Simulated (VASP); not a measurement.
# Ge2Sb2Te5: convergence with the precision settings and SCF threshold, part 2 of 3

Aim: find what the precision settings and SCF threshold change for Ge2Sb2Te5, and what they cost. The series runs use PBEsol. The start is a computed cell from the Materials Project.

VASP 6.6.1; PBEsol; plane waves and PAW (Ge_d, Sb, Te).

Still holding for the runs below: Spin-orbit coupling is off here; with elements this heavy it splits and shifts levels by tenths of an eV or more.

So far. Step 3 (Precision settings: PREC = Medium): Against the first of the series the energy moves by +1.35 meV an atom and the pressure by -0.20 GPa, after 15 cycles in 7.4 s. Step 4 (Precision settings: PREC = Normal): Against the first of the series the energy moves by +1.48 meV an atom and the pressure by -0.08 GPa, after 26 cycles in 13 s.

## Step 5: Precision settings: PREC = Single

Input file INCAR:

```
SYSTEM = Ge2Sb2Te5
PREC = Single
ENCUT = 410
EDIFF = 1E-06
NELM = 100
ISMEAR = -1
SIGMA = 0.05
LREAL = .FALSE.
ALGO = Normal
GGA = PS
NBANDS = 43
LORBIT = 11
LWAVE = .FALSE.
LCHARG = .FALSE.
KPAR = 8
ISIF = 2
```

Input file POSCAR:

```
Ge2Sb2Te5
1.0
    4.2940644248      0.0000000000      0.0000000000
   -2.1470322124      3.7187688774      0.0000000000
    0.0000000000      0.0000000000     17.1013460000
Ge Sb Te
2 2 5
Direct
    0.3333333300      0.6666666700      0.8971050000
    0.6666666700      0.3333333300      0.1028950000
    0.0000000000      0.0000000000      0.6799320000
    0.0000000000      0.0000000000      0.3200680000
    0.0000000000      0.0000000000      0.0000000000
    0.6666666700      0.3333333300      0.7984580000
    0.3333333300      0.6666666700      0.2015420000
    0.3333333300      0.6666666700      0.5801080000
    0.6666666700      0.3333333300      0.4198920000
```

Input file KPOINTS:

```
Automatic mesh
0
Gamma
7 7 2
0 0 0
```

PAW data sets: Ge_d, Sb and Te (PBE family, release 64).

Launch:

```bash
mpirun -np 8 vasp_std
```

The program printed:

```text
[... set-up lines as in an earlier step ...]
 entering main loop
       N       E                     dE             d eps       ncg     rms          rms(c)
DAV:   1     0.533792463815E+03    0.53379E+03   -0.24170E+04  1674   0.182E+03
DAV:   2     0.498200937912E+02   -0.48397E+03   -0.46470E+03  1456   0.504E+02
DAV:   3    -0.323006571370E+02   -0.82121E+02   -0.79125E+02  1656   0.143E+02
DAV:   4    -0.375697611685E+02   -0.52691E+01   -0.52067E+01  1656   0.430E+01
[...]
DAV:  13    -0.375050891494E+02    0.87300E-04   -0.45202E-04  1626   0.714E-02    0.388E-01
DAV:  14    -0.375050883643E+02    0.78514E-06   -0.41250E-05  1463   0.226E-02    0.371E-01
DAV:  15    -0.375050874477E+02    0.91653E-06   -0.95900E-07   967   0.581E-03
   1 F= -.37505087E+02 E0= -.37504417E+02  d E =-.134088E-02
```

Run time: 11 s. Hardware: 8 MPI ranks of Intel Xeon 6975P-C (Granite Rapids), shared host; peak memory 1.9 GiB.

Parts of OUTCAR (step 5):

```text
  Total       -4.0949641     -4.0949641     -4.0329976     -0.0000000      0.0000000      0.0000000
  in kB      -24.0249582    -24.0249582    -23.6614042     -0.0000000      0.0000000      0.0000000
  external PRESSURE =     -23.9037735 kB  Pullay stress =       0.0000000 kB

 POSITION                                       TOTAL-FORCE (eV/Angst)
 -----------------------------------------------------------------------------------
     -0.00000      2.47918     15.34170        -0.000000      0.000000      0.057427
      2.14703      1.23959      1.75964         0.000000      0.000000     -0.057427
      0.00000      0.00000     11.62775         0.000000      0.000000      0.079389
      0.00000      0.00000      5.47359         0.000000     -0.000000     -0.079389
      0.00000      0.00000      0.00000         0.000000      0.000000     -0.000000
      2.14703      1.23959     13.65471        -0.000000      0.000000      0.037520
     -0.00000      2.47918      3.44664         0.000000      0.000000     -0.037520
     -0.00000      2.47918      9.92063        -0.000000     -0.000000      0.101998
      2.14703      1.23959      7.18072         0.000000      0.000000     -0.101998
 -----------------------------------------------------------------------------------
    total drift:                                0.000000     -0.000000      0.000000

  FREE ENERGIE OF THE ION-ELECTRON SYSTEM (eV)
  ---------------------------------------------------
  free  energy   TOTEN  =       -37.5050874477 eV

  energy  without entropy=      -37.5037465685  energy(sigma->0) =      -37.50441701

[... 2 parts as in an earlier step ...]

[... 1 further part left out ...]
[key lines of the parts left out:]
E-fermi :   6.1760
```

Against the first of the series the energy moves by +1.36 meV an atom and the pressure by -0.21 GPa, after 15 cycles in 11 s.

## Step 6: Precision settings: PREC = Accurate

INCAR, as its differences from that of step 5:

```diff
@@ -1,3 +1,3 @@
 SYSTEM = Ge2Sb2Te5
-PREC = Single
+PREC = Accurate
 ENCUT = 410
```

POSCAR is that of step 5.

KPOINTS is that of step 5.

Launch:

```bash
mpirun -np 8 vasp_std
```

The program printed:

```text
[... set-up lines as in an earlier step ...]
 entering main loop
       N       E                     dE             d eps       ncg     rms          rms(c)
DAV:   1     0.533789378693E+03    0.53379E+03   -0.24170E+04  1674   0.182E+03
DAV:   2     0.498189133150E+02   -0.48397E+03   -0.46470E+03  1456   0.504E+02
DAV:   3    -0.323008641366E+02   -0.82120E+02   -0.79124E+02  1656   0.143E+02
DAV:   4    -0.375698734997E+02   -0.52690E+01   -0.52066E+01  1656   0.430E+01
[...]
DAV:  24    -0.375041873942E+02    0.14167E-04   -0.12088E-05  1380   0.107E-02    0.707E-02
DAV:  25    -0.375041814024E+02    0.59918E-05   -0.91429E-06  1558   0.116E-02    0.315E-02
DAV:  26    -0.375041809460E+02    0.45635E-06   -0.57139E-06  1580   0.863E-03
   1 F= -.37504181E+02 E0= -.37503509E+02  d E =-.134380E-02
```

Elapsed: 22 s, on 8 MPI ranks; peak memory 3.4 GiB; 2.9 min of CPU time.

From OUTCAR (step 6):

```text
  Total       -3.8472409     -3.8472409     -3.8563258     -0.0000000      0.0000000      0.0000000
  in kB      -22.5715782    -22.5715782    -22.6248786     -0.0000000      0.0000000      0.0000000
  external PRESSURE =     -22.5893450 kB  Pullay stress =       0.0000000 kB

 POSITION                                       TOTAL-FORCE (eV/Angst)
 -----------------------------------------------------------------------------------
     -0.00000      2.47918     15.34170        -0.000000     -0.000000      0.087250
      2.14703      1.23959      1.75964         0.000000      0.000000     -0.087250
      0.00000      0.00000     11.62775         0.000000      0.000000      0.082865
      0.00000      0.00000      5.47359         0.000000      0.000000     -0.082865
      0.00000      0.00000      0.00000         0.000000      0.000000      0.000000
      2.14703      1.23959     13.65471         0.000000      0.000000      0.037911
     -0.00000      2.47918      3.44664        -0.000000      0.000000     -0.037911
     -0.00000      2.47918      9.92063        -0.000000      0.000000      0.100432
      2.14703      1.23959      7.18072        -0.000000     -0.000000     -0.100432
 -----------------------------------------------------------------------------------
    total drift:                                0.000000      0.000000      0.000000

  FREE ENERGIE OF THE ION-ELECTRON SYSTEM (eV)
  ---------------------------------------------------
  free  energy   TOTEN  =       -37.5041809460 eV

  energy  without entropy=      -37.5028371417  energy(sigma->0) =      -37.50350904

[... 2 parts as in an earlier step ...]

[... 1 further part left out ...]
[key lines of the parts left out:]
E-fermi :   6.1771
```

Against the first of the series the energy moves by +1.46 meV an atom and the pressure by -0.08 GPa, after 26 cycles in 22 s.

## Step 7: Precision settings: LREAL = Auto

INCAR, as its differences from that of step 6:

```diff
@@ -7,3 +7,3 @@
 SIGMA = 0.05
-LREAL = .FALSE.
+LREAL = Auto
 ALGO = Normal
```

POSCAR is that of step 6.

KPOINTS is that of step 6.

Launch:

```bash
mpirun -np 8 vasp_std
```

The program printed:

```text
[... set-up lines as in an earlier step ...]
 entering main loop
       N       E                     dE             d eps       ncg     rms          rms(c)
DAV:   1     0.533783867363E+03    0.53378E+03   -0.24170E+04  1674   0.182E+03
DAV:   2     0.498184783233E+02   -0.48397E+03   -0.46469E+03  1456   0.504E+02
DAV:   3    -0.323043512981E+02   -0.82123E+02   -0.79126E+02  1656   0.143E+02
DAV:   4    -0.375735354184E+02   -0.52692E+01   -0.52068E+01  1656   0.430E+01
[...]
DAV:  25    -0.375078730565E+02    0.87393E-05   -0.55875E-06  1347   0.763E-03    0.920E-02
DAV:  26    -0.375078664236E+02    0.66330E-05   -0.13817E-05  1515   0.122E-02    0.724E-02
DAV:  27    -0.375078657076E+02    0.71599E-06   -0.39750E-06  1332   0.611E-03
   1 F= -.37507866E+02 E0= -.37507193E+02  d E =-.134475E-02
```

Elapsed: 28 s, on 8 MPI ranks; peak memory 3.2 GiB; 3.6 min of CPU time.

From OUTCAR (step 7):

```text
  Total       -3.9041900     -3.9041900     -3.9038406     -0.0000000      0.0000000      0.0000000
  in kB      -22.9056961    -22.9056961    -22.9036459     -0.0000000      0.0000000      0.0000000
  external PRESSURE =     -22.9050127 kB  Pullay stress =       0.0000000 kB

 POSITION                                       TOTAL-FORCE (eV/Angst)
 -----------------------------------------------------------------------------------
     -0.00000      2.47918     15.34170        -0.000000      0.000000      0.087388
      2.14703      1.23959      1.75964        -0.000000      0.000000     -0.087388
      0.00000      0.00000     11.62775         0.000000      0.000000      0.078656
      0.00000      0.00000      5.47359         0.000000      0.000000     -0.078656
      0.00000      0.00000      0.00000         0.000000      0.000000      0.000000
      2.14703      1.23959     13.65471         0.000000      0.000000      0.032852
     -0.00000      2.47918      3.44664         0.000000     -0.000000     -0.032852
     -0.00000      2.47918      9.92063        -0.000000      0.000000      0.102292
      2.14703      1.23959      7.18072        -0.000000     -0.000000     -0.102292
 -----------------------------------------------------------------------------------
    total drift:                                0.000000      0.000000      0.000000

  FREE ENERGIE OF THE ION-ELECTRON SYSTEM (eV)
  ---------------------------------------------------
  free  energy   TOTEN  =       -37.5078657076 eV

  energy  without entropy=      -37.5065209578  energy(sigma->0) =      -37.50719333

[... 2 parts as in an earlier step ...]

[... 1 further part left out ...]
[key lines of the parts left out:]
E-fermi :   6.1771
```

Against PREC = Accurate, on which this run builds, the energy moves by -0.41 meV an atom and the pressure by -0.03 GPa, after 27 cycles in 28 s.

## Step 8: Precision settings: ADDGRID on

INCAR, as its differences from that of step 7:

```diff
@@ -7,3 +7,3 @@
 SIGMA = 0.05
-LREAL = Auto
+LREAL = .FALSE.
 ALGO = Normal
@@ -16 +16,2 @@
 ISIF = 2
+ADDGRID = .TRUE.
```

POSCAR is that of step 7.

KPOINTS is that of step 7.

Launch:

```bash
mpirun -np 8 vasp_std
```

The program printed:

```text
[... set-up lines as in an earlier step ...]
 entering main loop
       N       E                     dE             d eps       ncg     rms          rms(c)
DAV:   1     0.533789394593E+03    0.53379E+03   -0.24170E+04  1674   0.182E+03
DAV:   2     0.498189385150E+02   -0.48397E+03   -0.46470E+03  1456   0.504E+02
DAV:   3    -0.323008395368E+02   -0.82120E+02   -0.79124E+02  1656   0.143E+02
DAV:   4    -0.375698490381E+02   -0.52690E+01   -0.52066E+01  1656   0.430E+01
[...]
DAV:  24    -0.375041457605E+02    0.14763E-04   -0.12846E-05  1380   0.111E-02    0.696E-02
DAV:  25    -0.375041399160E+02    0.58445E-05   -0.95794E-06  1550   0.117E-02    0.294E-02
DAV:  26    -0.375041395484E+02    0.36754E-06   -0.54085E-06  1556   0.839E-03
   1 F= -.37504140E+02 E0= -.37503468E+02  d E =-.134376E-02
```

The job ended after 42 s (8 MPI ranks; peak memory 4.4 GiB; 5.5 min of CPU time).

OUTCAR, selected parts (step 8):

```text
  Total       -3.8478385     -3.8478385     -3.8569545     -0.0000000     -0.0000000      0.0000000
  in kB      -22.5750846    -22.5750846    -22.6285672     -0.0000000     -0.0000000      0.0000000
  external PRESSURE =     -22.5929121 kB  Pullay stress =       0.0000000 kB

 POSITION                                       TOTAL-FORCE (eV/Angst)
 -----------------------------------------------------------------------------------
     -0.00000      2.47918     15.34170         0.000000     -0.000000      0.085909
      2.14703      1.23959      1.75964        -0.000000      0.000000     -0.085909
      0.00000      0.00000     11.62775        -0.000000     -0.000000      0.082822
      0.00000      0.00000      5.47359        -0.000000      0.000000     -0.082822
      0.00000      0.00000      0.00000        -0.000000      0.000000      0.000000
      2.14703      1.23959     13.65471        -0.000000     -0.000000      0.037890
     -0.00000      2.47918      3.44664         0.000000      0.000000     -0.037890
     -0.00000      2.47918      9.92063        -0.000000      0.000000      0.100465
      2.14703      1.23959      7.18072         0.000000     -0.000000     -0.100465
 -----------------------------------------------------------------------------------
    total drift:                                0.000000      0.000000      0.000000

  FREE ENERGIE OF THE ION-ELECTRON SYSTEM (eV)
  ---------------------------------------------------
  free  energy   TOTEN  =       -37.5041395484 eV

  energy  without entropy=      -37.5027957903  energy(sigma->0) =      -37.50346767

[... 2 parts as in an earlier step ...]

[... 1 further part left out ...]
[key lines of the parts left out:]
E-fermi :   6.1771
```

Against PREC = Accurate, on which this run builds, the energy stays within 0.01 meV an atom and the pressure within 0.01 GPa, after 26 cycles in 42 s.

## Step 9: Precision settings: LASPH on

INCAR, as its differences from that of step 8:

```diff
@@ -16,2 +16,2 @@
 ISIF = 2
-ADDGRID = .TRUE.
+LASPH = .TRUE.
```

POSCAR is that of step 8.

KPOINTS is that of step 8.

Launch:

```bash
mpirun -np 8 vasp_std
```

The program printed:

```text
[... set-up lines as in an earlier step ...]
 entering main loop
       N       E                     dE             d eps       ncg     rms          rms(c)
DAV:   1     0.533789378691E+03    0.53379E+03   -0.24170E+04  1674   0.182E+03
DAV:   2     0.498189133158E+02   -0.48397E+03   -0.46470E+03  1456   0.504E+02
DAV:   3    -0.323008641372E+02   -0.82120E+02   -0.79124E+02  1656   0.143E+02
DAV:   4    -0.375698734998E+02   -0.52690E+01   -0.52066E+01  1656   0.430E+01
[...]
DAV:  24    -0.375057129696E+02    0.41714E-05   -0.33361E-06  1313   0.691E-03    0.636E-02
DAV:  25    -0.375057095909E+02    0.33788E-05   -0.71820E-06  1435   0.815E-03    0.409E-02
DAV:  26    -0.375057085949E+02    0.99595E-06   -0.26581E-06  1175   0.538E-03
   1 F= -.37505709E+02 E0= -.37505041E+02  d E =-.133504E-02
```

Run time: 26 s. Hardware: 8 MPI ranks; peak memory 3.3 GiB; 3.3 min of CPU time.

Parts of OUTCAR (step 9):

```text
  Total       -3.8153668     -3.8153668     -3.8205512     -0.0000000      0.0000000      0.0000000
  in kB      -22.3845742    -22.3845742    -22.4149913     -0.0000000      0.0000000      0.0000000
  external PRESSURE =     -22.3947132 kB  Pullay stress =       0.0000000 kB

 POSITION                                       TOTAL-FORCE (eV/Angst)
 -----------------------------------------------------------------------------------
     -0.00000      2.47918     15.34170        -0.000000      0.000000      0.087979
      2.14703      1.23959      1.75964        -0.000000     -0.000000     -0.087979
      0.00000      0.00000     11.62775         0.000000     -0.000000      0.082184
      0.00000      0.00000      5.47359         0.000000      0.000000     -0.082184
      0.00000      0.00000      0.00000         0.000000      0.000000      0.000000
      2.14703      1.23959     13.65471         0.000000      0.000000      0.038202
     -0.00000      2.47918      3.44664         0.000000     -0.000000     -0.038202
     -0.00000      2.47918      9.92063        -0.000000     -0.000000      0.101647
      2.14703      1.23959      7.18072         0.000000      0.000000     -0.101647
 -----------------------------------------------------------------------------------
    total drift:                                0.000000      0.000000      0.000000

  FREE ENERGIE OF THE ION-ELECTRON SYSTEM (eV)
  ---------------------------------------------------
  free  energy   TOTEN  =       -37.5057085949 eV

  energy  without entropy=      -37.5043735524  energy(sigma->0) =      -37.50504107

[... 2 parts as in an earlier step ...]

[... 1 further part left out ...]
[key lines of the parts left out:]
E-fermi :   6.1771
```

Against PREC = Accurate, on which this run builds, the energy moves by -0.17 meV an atom and the pressure by +0.02 GPa, after 26 cycles in 26 s.

## Step 10: The precision settings series as a table

This step: convergence of PBEsol results with the precision; plane waves and PAW (VASP 6.6.1).

Derived from the runs above.

Differences are taken from the run with PREC = Normal. Results of the series, by row:

| setting | status | energy less the reference (meV/atom) | pressure (GPa) | largest force difference (meV/Å) | gap (eV) | SCF cycles | wall time (s) |
| --- | --- | --- | --- | --- | --- | --- | --- |
| PREC = Low | converged | -1.482 | -2.183 | 22.28 | 0.2697 | 27 | 11.2 |
| PREC = Medium | converged | -0.1366 | -2.386 | 10.62 | 0.2699 | 15 | 7.4 |
| PREC = Normal | converged | 0 | -2.263 | 0 | 0.2698 | 26 | 13.4 |
| PREC = Single | converged | -0.1224 | -2.39 | 27.9 | 0.27 | 15 | 10.8 |
| PREC = Accurate | converged | -0.02148 | -2.259 | 1.927 | 0.2698 | 26 | 22 |
| LREAL = Auto | converged | -0.4308 | -2.291 | 5.15 | 0.2696 | 27 | 28 |
| ADDGRID = .TRUE. | converged | -0.01688 | -2.259 | 0.586 | 0.2698 | 26 | 42 |
| LASPH = .TRUE. | converged | -0.1917 | -2.239 | 2.656 | 0.2707 | 26 | 26 |

## Step 11: SCF threshold: EDIFF = 0.01

This step: PBEsol; plane waves and PAW (Ge_d, Sb, Te) (VASP 6.6.1).

EDIFF stops the electronic loop; forces need it tighter than energies do.

INCAR, as its differences from that of step 9:

```diff
@@ -3,3 +3,3 @@
 ENCUT = 410
-EDIFF = 1E-06
+EDIFF = 0.01
 NELM = 100
@@ -16,2 +16 @@
 ISIF = 2
-LASPH = .TRUE.
```

POSCAR is that of step 9.

KPOINTS is that of step 9.

Launch:

```bash
mpirun -np 8 vasp_std
```

The program printed:

```text
[... set-up lines as in an earlier step ...]
 entering main loop
       N       E                     dE             d eps       ncg     rms          rms(c)
[... 6 cycles as in an earlier step ...]
DAV:   7    -0.377189827784E+02   -0.18879E+00   -0.15917E+00  1733   0.553E+00    0.338E+00
DAV:   8    -0.375043839267E+02    0.21460E+00   -0.97923E-01  1569   0.417E+00    0.701E-01
DAV:   9    -0.375047211563E+02   -0.33723E-03   -0.10551E-01  1492   0.133E+00    0.630E-01
DAV:  10    -0.375050328277E+02   -0.31167E-03   -0.68477E-03   856   0.360E-01
   1 F= -.37505033E+02 E0= -.37504328E+02  d E =-.140932E-02
```

Wall time 10 s (8 MPI ranks); peak memory 3.1 GiB; 77 s of CPU time.

Parts of OUTCAR (step 11):

```text
   NELECT =      68.0000    total number of electrons

 E-fermi :   6.1716

 k-point     1 :       0.0000    0.0000    0.0000
  band No.  band energies     occupation
    ...
     30       4.8339      2.00000
     31       4.8339      2.00000
     32       4.8976      2.00000
     33       5.2420      2.00000
     34       6.0782      1.73261
     35       6.3401      0.06650
     36       6.3401      0.06649
     37       6.3476      0.05746
     38       6.9885      0.00000
     39       6.9885      0.00000
    ...

  Total       -3.1900075     -3.1900075     -3.1597764      0.0000000      0.0000000      0.0000000
  in kB      -18.7156215    -18.7156215    -18.5382570      0.0000000      0.0000000      0.0000000
  external PRESSURE =     -18.6565000 kB  Pullay stress =       0.0000000 kB

 POSITION                                       TOTAL-FORCE (eV/Angst)
 -----------------------------------------------------------------------------------
     -0.00000      2.47918     15.34170         0.000000      0.000000      0.098692
      2.14703      1.23959      1.75964        -0.000000     -0.000000     -0.098692
      0.00000      0.00000     11.62775        -0.000000      0.000000      0.082196
      0.00000      0.00000      5.47359        -0.000000     -0.000000     -0.082196
      0.00000      0.00000      0.00000        -0.000000      0.000000      0.000000
      2.14703      1.23959     13.65471         0.000000     -0.000000      0.041874
     -0.00000      2.47918      3.44664        -0.000000      0.000000     -0.041874
     -0.00000      2.47918      9.92063        -0.000000      0.000000      0.100032
      2.14703      1.23959      7.18072         0.000000     -0.000000     -0.100032
 -----------------------------------------------------------------------------------
    total drift:                                0.000000      0.000000      0.000000

  FREE ENERGIE OF THE ION-ELECTRON SYSTEM (eV)
  ---------------------------------------------------
  free  energy   TOTEN  =       -37.5050328277 eV

  energy  without entropy=      -37.5036235039  energy(sigma->0) =      -37.50432817

[... 7 parts as in an earlier step ...]

[... 10 further parts left out ...]
```

Numbers from this step:

```
SCF cycles                     : 10
energy at zero smearing        : -37.50 eV
Fermi energy                   : 6.172 eV
pressure                       : -1.866 GPa
gap on the k-mesh              : 0.2619 eV
least direct gap on the k-mesh : 0.2619 eV
```

The series starts at -4.1671 eV an atom and -1.87 GPa, after 10 cycles in 10 s.

(Continued in part 3 of 3.)

[Lines on the potential files, build, host, timing and source positions are cut from VASP's logs without a mark.]

[Logs are printed without paths, hosts, clocks, repeated set-up lines and the standing remarks that a program may print on its own settings, such as how far it seeks lower states.]

[Hosts, paths, dates, database ids (printed as entryN), source tags and the programs' standing remarks are cut or masked in the printed files.]

[A measured line is paired with the nearest computed mode of its activity, which favours agreement.]

[In band tables of VASP the shares of atoms and orbitals are scaled to a sum of 1 inside the atoms' spheres.]
